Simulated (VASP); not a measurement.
# LiBi (P4/mmm) in VASP: single point with PBE

Aim: the single point of LiBi with PBE.

Program: VASP 6.6.1. These are calculated values, not measurements. Logs are shortened: lines on timing, memory, paths and dates and some standing lists are left out, and cuts for length are marked.

### 1 Starting point

The structure is tetragonal, space group P4/mmm (No. 123). Conventional cell: a = 3.321 Å, b = 3.321 Å, c = 4.320 Å, α = 90.00°, β = 90.00°, γ = 90.00°. Li (site symmetry 4/mmm) is surrounded by 8 Bi at 3.19 Å and 4 Li at 3.32 Å. Bi (site symmetry 4/mmm) has 8 Li at 3.19 Å and 4 Bi at 3.32 Å as nearest neighbours.

The cell comes from a database or a generator and needn't be the stable form of this composition.

### 2 Single point, PBE

Contents of INCAR:

```
  ALGO = Normal
  EDIFF = 1E-6
  ENCUT = 520
  GGA = PE
  ISIF = 2
  ISMEAR = 0
  LASPH = True
  LCHARG = False
  LREAL = False
  LWAVE = False
  NBANDS = 16
  NELM = 60
  PREC = Accurate
  SIGMA = 0.1
```

Contents of KPOINTS:

```
k-points
0
Gamma
  6 6 4
```

Contents of POSCAR:

```
LiBi
1.0
    3.3205900300      0.0000000000      0.0000000000
    0.0000000000      3.3205900300      0.0000000000
    0.0000000000      0.0000000000      4.3197881600
Li Bi
1 1
Direct
    0.5000000000      0.5000000000      0.5000000000
    0.0000000000      0.0000000000      0.0000000000
```

Potentials or basis: VASP PAW PBE potentials, release 64 (Li_sv, Bi_d).

On the command line:

```bash
$ cat potpaw_PBE.64/Li_sv/POTCAR potpaw_PBE.64/Bi_d/POTCAR > POTCAR
$ mpirun -np 1 vasp_std > vasp.out
```

OUTCAR:

```text
EDIFF = 1E-6
   ENCUT = 520
   GGA = PE
   ISIF = 2
   ISMEAR = 0
   LASPH = True
   LREAL = False
   NELM = 60
   PREC = Accurate

 ion  position               nearest neighbor table
   1  0.500  0.500  0.500-   2 3.19   2 3.19   2 3.19   2 3.19   2 3.19   2 3.19   2 3.19   2 3.19

   2  0.000  0.000  0.000-   1 3.19   1 3.19   1 3.19   1 3.19   1 3.19   1 3.19   1 3.19   1 3.19

  LATTYP: Found a simple tetragonal cell.
 ALAT       =     3.3205900300
 C/A-ratio  =     1.3009098145

  Lattice vectors:

 A1 = (   3.3205900300,   0.0000000000,   0.0000000000)
 A2 = (   0.0000000000,   3.3205900300,   0.0000000000)
 A3 = (   0.0000000000,   0.0000000000,   4.3197881600)

Analysis of symmetry for initial positions (statically):
=====================================================================
 Subroutine PRICEL returns:
 Original cell was already a primitive cell.

 Routine SETGRP: Setting up the symmetry group for a
 simple tetragonal supercell.

 Subroutine GETGRP returns: Found 16 space group operations
 (whereof 16 operations were pure point group operations)
 out of a pool of 16 trial point group operations.

The static configuration has the point symmetry D_4h.

Analysis of symmetry for dynamics (positions and initial velocities):
=====================================================================
 Subroutine PRICEL returns:
 Original cell was already a primitive cell.

 Routine SETGRP: Setting up the symmetry group for a
 simple tetragonal supercell.

 Subroutine GETGRP returns: Found 16 space group operations
 (whereof 16 operations were pure point group operations)
 out of a pool of 16 trial point group operations.

The dynamic configuration has the point symmetry D_4h.

 Subroutine INISYM returns: Found 16 space group operations
 (whereof 16 operations are pure point group operations),
 and found     1 'primitive' translations

----------------------------------------------------------------------------------------

                                     Primitive cell

  volume of cell :      47.6314

  direct lattice vectors                    reciprocal lattice vectors
     3.320590030  0.000000000  0.000000000     0.301151299  0.000000000  0.000000000
     0.000000000  3.320590030  0.000000000     0.000000000  0.301151299  0.000000000
     0.000000000  0.000000000  4.319788160     0.000000000  0.000000000  0.231492833

  length of vectors
     3.320590030  3.320590030  4.319788160     0.301151299  0.301151299  0.231492833

  position of ions in fractional coordinates (direct lattice)
     0.500000000  0.500000000  0.500000000
     0.000000000  0.000000000  0.000000000

  ion indices of the primitive-cell ions
   primitive index   ion index
                 1           1
                 2           2

----------------------------------------------------------------------------------------

 KPOINTS: k-points

Automatic generation of k-mesh.
 Grid dimensions read from file:
 generate k-points for:    6    6    4

 Generating k-lattice:

  Cartesian coordinates                     Fractional coordinates (reciprocal lattice)
     0.050191883  0.000000000  0.000000000     0.166666667  0.000000000  0.000000000
     0.000000000  0.050191883  0.000000000     0.000000000  0.166666667  0.000000000
     0.000000000  0.000000000  0.057873208     0.000000000  0.000000000  0.250000000

  Length of vectors
     0.050191883  0.050191883  0.057873208

  Shift w.r.t. Gamma in fractional coordinates (k-lattice)
     0.000000000  0.000000000  0.000000000

 Subroutine IBZKPT returns following result:
 ===========================================

 Found     30 irreducible k-points:

 Following reciprocal coordinates:
            Coordinates               Weight
  0.000000  0.000000  0.000000      1.000000
  0.166667  0.000000  0.000000      4.000000
  0.333333  0.000000  0.000000      4.000000
  0.500000  0.000000  0.000000      2.000000
  0.166667  0.166667  0.000000      4.000000
  0.333333  0.166667  0.000000      8.000000
[... 16 lines left out ...]
  0.333333  0.000000  0.500000      4.000000
  0.500000  0.000000  0.500000      2.000000
 [... further k-points ...]
   k-points           NKPTS =     30   k-points in BZ     NKDIM =     30   number of bands    NBANDS=     16
   number of dos      NEDOS =    301   number of ions     NIONS =      2
   total plane-waves  NPLWV =  25088
   dimension x,y,z NGX =    28 NGY =   28 NGZ =   32
   dimension x,y,z NGXF=    56 NGYF=   56 NGZF=   64
   ions per type =               1   1
   NGX,Y,Z   is equivalent  to a cutoff of  14.02, 14.02, 12.32 a.u.
   NGXF,Y,Z  is equivalent  to a cutoff of  28.04, 28.04, 24.63 a.u.
 SYSTEM =  unknown system
   PREC   = accura    normal or accurate (medium, high low for compatibility)
   ISTART =      0    job   : 0-new  1-cont  2-samecut
   ICHARG =      2    charge: 1-file 2-atom 10-const
   ISPIN  =      1    spin polarized calculation?
   LNONCOLLINEAR =      F non collinear calculations
   LSORBIT =      F    spin-orbit coupling
   LASPH  =      T    aspherical Exc in radial PAW
   ENCUT  =  520.0 eV  38.22 Ry    6.18 a.u.   6.17  6.17  8.03*2*pi/ulx,y,z
   NELM   =     60;   NELMIN=  2; NELMDL= -5     # of ELM steps
   EDIFF  = 0.1E-05   stopping-criterion for ELM
   LREAL  =      F    real-space projection
   EDIFFG = 0.1E-04   stopping-criterion for IOM
   NSW    =      0    number of steps for IOM
   IBRION =     -1    ionic relax: 0-MD 1-quasi-New 2-CG
   NFREE  =      0    steps in history (QN), initial steepest desc. (CG)
   ISIF   =      2    stress and relaxation
   ISYM   =      2    0-nonsym 1-usesym 2-fastsym
   POTIM  = 0.5000    time-step for ionic-motion
   TEBEG  =    0.0;   TEEND  =   0.0 temperature during run
   PSTRESS=    0.0 pullay stress
   NELECT =      18.0000    total number of electrons
   NUPDOWN=      -1.0000    fix difference up-down
   EMIN   =  10.00;   EMAX   =-10.00  energy-range for DOS
   EFERMI =   0.00;   METHOD = LEGACY
   ISMEAR =     0;   SIGMA  =   0.10  broadening in eV -4-tet -1-fermi 0-gaus
   EFERMI_NEDOS =   21; number of points for ismear=-14 and -15
   IALGO  =     38    algorithm
   IMIX   =      4    mixing-type and parameters
     AMIX     =   0.40;   BMIX     =  1.00
     AMIX_MAG =   1.60;   BMIX_MAG =  1.00
  volume/ion in A,a.u.               =      23.82       160.72
  Fermi-wavevector in a.u.,A,eV,Ry     =   1.183590  2.236661 19.060206  1.400886
  Thomas-Fermi vector in A             =   2.319821
   LORBIT       =      0    0 simple, 1 ext, 2 COOP (PROOUT), +10 PAW based schemes
   GGA     = PE    functional components
   LHFCALC =     F    Hartree Fock is set to
   AEXX    =    0.0000 exact exchange contribution
   IVDW    =     0    specifies the selected vdW correction
   LEPSILON=     F    determine dielectric tensor
   LRPA    =     F    only Hartree local field effects (RPA)
 non-spin polarized calculation
 Gauss-broadening in eV      SIGMA  =   0.10
  energy-cutoff  :      520.00
  volume of cell :       47.63
 maximum number of plane-waves:      1312
 NGX is ok and might be reduce to    28
   NGX = 13   NGY = 13   NGZ = 17

 number of electron      18.0000002 magnetization

 Free energy of the ion-electron system (eV)
  ---------------------------------------------------
  ext. energy  EPLUGINS =         0.00000000
  ---------------------------------------------------
  free energy    TOTEN  =        -6.50696293 eV

  energy without entropy =       -6.50302283  energy(sigma->0) =       -6.50499288

 E-fermi :   5.8361     XC(G=0):  -9.2699

 val. band max:        5.7386256808   @ k =   0.1667   0.1667   0.0000
 cond. band min:       5.8749562854   @ k =   0.1667   0.1667   0.0000
 fundamental gap:      0.1363306046
 Fermi energy:         5.8360804923

 k-point     1 :       0.0000    0.0000    0.0000
  band No.  band energies     occupation
      1     -41.3387      2.00000
      2     -17.2196      2.00000
      3     -16.9909      2.00000
      4     -16.9605      2.00000
      5     -16.9083      2.00000
      6     -16.9083      2.00000
[... 8 lines left out ...]
     15      16.5716      0.00000
     16      16.5716      0.00000

 k-point     2 :       0.1667    0.0000    0.0000
  band No.  band energies     occupation
      1     -41.3382      2.00000
      2     -17.1797      2.00000
      3     -16.9781      2.00000
      4     -16.9691      2.00000
      5     -16.9288      2.00000
      6     -16.9066      2.00000
[... 8 lines left out ...]
     15      15.8711      0.00000
     16      16.5622      0.00000

 k-point     3 :       0.3333    0.0000    0.0000
  band No.  band energies     occupation
      1     -41.3370      2.00000
      2     -17.1215      2.00000
      3     -17.0131      2.00000
      4     -16.9695      2.00000
      5     -16.9033      2.00000
      6     -16.9032      2.00000
[... 8 lines left out ...]
     15      15.5574      0.00000
     16      17.1993      0.00000

 k-point     4 :       0.5000    0.0000    0.0000
  band No.  band energies     occupation
      1     -41.3364      2.00000
      2     -17.1027      2.00000
      3     -17.0305      2.00000
      4     -16.9896      2.00000
      5     -16.9015      2.00000
      6     -16.8601      2.00000
[... 8 lines left out ...]
     15      15.1267      0.00000
     16      15.1649      0.00000

 k-point     5 :       0.1667    0.1667    0.0000
  band No.  band energies     occupation
      1     -41.3376      2.00000
      2     -17.1322      2.00000
      3     -16.9972      2.00000
      4     -16.9541      2.00000
      5     -16.9277      2.00000
      6     -16.9261      2.00000
[... 8 lines left out ...]
     15      15.7871      0.00000
     16      16.0891      0.00000

 k-point     6 :       0.3333    0.1667    0.0000
  band No.  band energies     occupation
      1     -41.3364      2.00000
      2     -17.0615      2.00000
      3     -17.0344      2.00000
      4     -16.9672      2.00000
      5     -16.9230      2.00000
      6     -16.9000      2.00000
[... 8 lines left out ...]
     15      16.4184      0.00000
     16      16.7165      0.00000

 k-point     7 :       0.5000    0.1667    0.0000
  band No.  band energies     occupation
      1     -41.3358      2.00000
      2     -17.0530      2.00000
      3     -17.0405      2.00000
      4     -16.9871      2.00000
      5     -16.9211      2.00000
      6     -16.8583      2.00000
[... 8 lines left out ...]
     15      17.5141      0.00000
     16      17.6801      0.00000

 k-point     8 :       0.3333    0.3333    0.0000
  band No.  band energies     occupation
      1     -41.3353      2.00000
      2     -17.0767      2.00000
      3     -16.9632      2.00000
      4     -16.9617      2.00000
      5     -16.9489      2.00000
      6     -16.8853      2.00000
[... 8 lines left out ...]
     15      14.3868      0.00000
     16      15.3407      0.00000

 k-point     9 :       0.5000    0.3333    0.0000
  band No.  band energies     occupation
      1     -41.3348      2.00000
      2     -17.0976      2.00000
      3     -16.9820      2.00000
      4     -16.9601      2.00000
      5     -16.9155      2.00000
      6     -16.8546      2.00000
[... 8 lines left out ...]
     15      14.7596      0.00000
     16      15.1207      0.00000
[... 172 lines left out ...]
 k-point    19 :       0.5000    0.3333    0.2500
  band No.  band energies     occupation
      1     -41.3347      2.00000
      2     -17.0976      2.00000
      3     -16.9849      2.00000
      4     -16.9627      2.00000
      5     -16.9139      2.00000
      6     -16.8480      2.00000
[... 8 lines left out ...]
     15      14.7872      0.00000
     16      16.6188      0.00000

 k-point    20 :       0.5000    0.5000    0.2500
  band No.  band energies     occupation
      1     -41.3342      2.00000
      2     -17.1198      2.00000
      3     -16.9825      2.00000
      4     -16.9825      2.00000
      5     -16.8525      2.00000
      6     -16.8448      2.00000
[... 8 lines left out ...]
     15      16.0068      0.00000
     16      16.9553      0.00000

 k-point    21 :       0.0000    0.0000    0.5000
  band No.  band energies     occupation
      1     -41.3388      2.00000
      2     -17.2190      2.00000
      3     -16.9762      2.00000
      4     -16.9604      2.00000
      5     -16.9119      2.00000
      6     -16.9119      2.00000
[... 8 lines left out ...]
     15      14.5051      0.00000
     16      15.0420      0.00000

 k-point    22 :       0.1667    0.0000    0.5000
  band No.  band energies     occupation
      1     -41.3381      2.00000
      2     -17.1790      2.00000
      3     -16.9779      2.00000
      4     -16.9542      2.00000
      5     -16.9327      2.00000
      6     -16.9100      2.00000
[... 8 lines left out ...]
     15      15.7262      0.00000
     16      15.9743      0.00000

 k-point    23 :       0.3333    0.0000    0.5000
  band No.  band energies     occupation
      1     -41.3370      2.00000
      2     -17.1197      2.00000
      3     -17.0128      2.00000
      4     -16.9742      2.00000
      5     -16.9064      2.00000
      6     -16.8889      2.00000
[... 8 lines left out ...]
     15      16.8067      0.00000
     16      16.9032      0.00000

 k-point    24 :       0.5000    0.0000    0.5000
  band No.  band energies     occupation
      1     -41.3364      2.00000
      2     -17.1000      2.00000
      3     -17.0301      2.00000
      4     -16.9947      2.00000
      5     -16.9046      2.00000
      6     -16.8462      2.00000
[... 8 lines left out ...]
     15      16.2432      0.00000
     16      17.6444      0.00000

 [... further k-points ...]

------------------------ aborting loop because EDIFF is reached ----------------------------------------

  FORCE on cell =-STRESS in cart. coord.  units (eV):
  Direction    XX          YY          ZZ          XY          YZ          ZX
  --------------------------------------------------------------------------------------
  -------------------------------------------------------------------------------------
  Total        0.1433859      0.1433859      0.2375622      0.0000000     -0.0000000      0.0000000
  in kB        4.8230760      4.8230760      7.9908859      0.0000000     -0.0000000      0.0000000
  external PRESSURE =       5.8790126 kB  Pullay stress =       0.0000000 kB

 VOLUME and BASIS-vectors are now :
 -----------------------------------------------------------------------------
  energy-cutoff  :      520.00
  volume of cell :       47.63
      direct lattice vectors                 reciprocal lattice vectors
     3.320590030  0.000000000  0.000000000     0.301151299  0.000000000  0.000000000
     0.000000000  3.320590030  0.000000000     0.000000000  0.301151299  0.000000000
     0.000000000  0.000000000  4.319788160     0.000000000  0.000000000  0.231492833

 POSITION                                       TOTAL-FORCE (eV/Angst)
 -----------------------------------------------------------------------------------
      1.66030      1.66030      2.15989         0.000000      0.000000      0.000000
      0.00000      0.00000      0.00000         0.000000      0.000000      0.000000
 -----------------------------------------------------------------------------------
    total drift:                               -0.000000      0.000000     -0.000000

  FREE ENERGIE OF THE ION-ELECTRON SYSTEM (eV)
  ---------------------------------------------------
  free  energy   TOTEN  =        -6.5069629259 eV

  energy  without entropy=       -6.5030228330  energy(sigma->0) =       -6.50499288
```

It took 7.4 s on 1 thread of Intel Xeon 6975P-C (Granite Rapids), shared host; peak memory 0.17 GiB.

Results:

```yaml
Free_energy: -6.5070 eV
Band_gap_on_the_k_mesh: none (metal or under the smearing width)
```

Caveat: the k mesh is coarse (spacing up to 0.36 Å⁻¹), so the values aren't converged; the cutoff is under 1.25 times the usual one of these potentials, so pressure, stress and relaxed cells hold a basis-set (Pulay) error; spin-orbit coupling is left out, which moves the levels of the heavy elements.
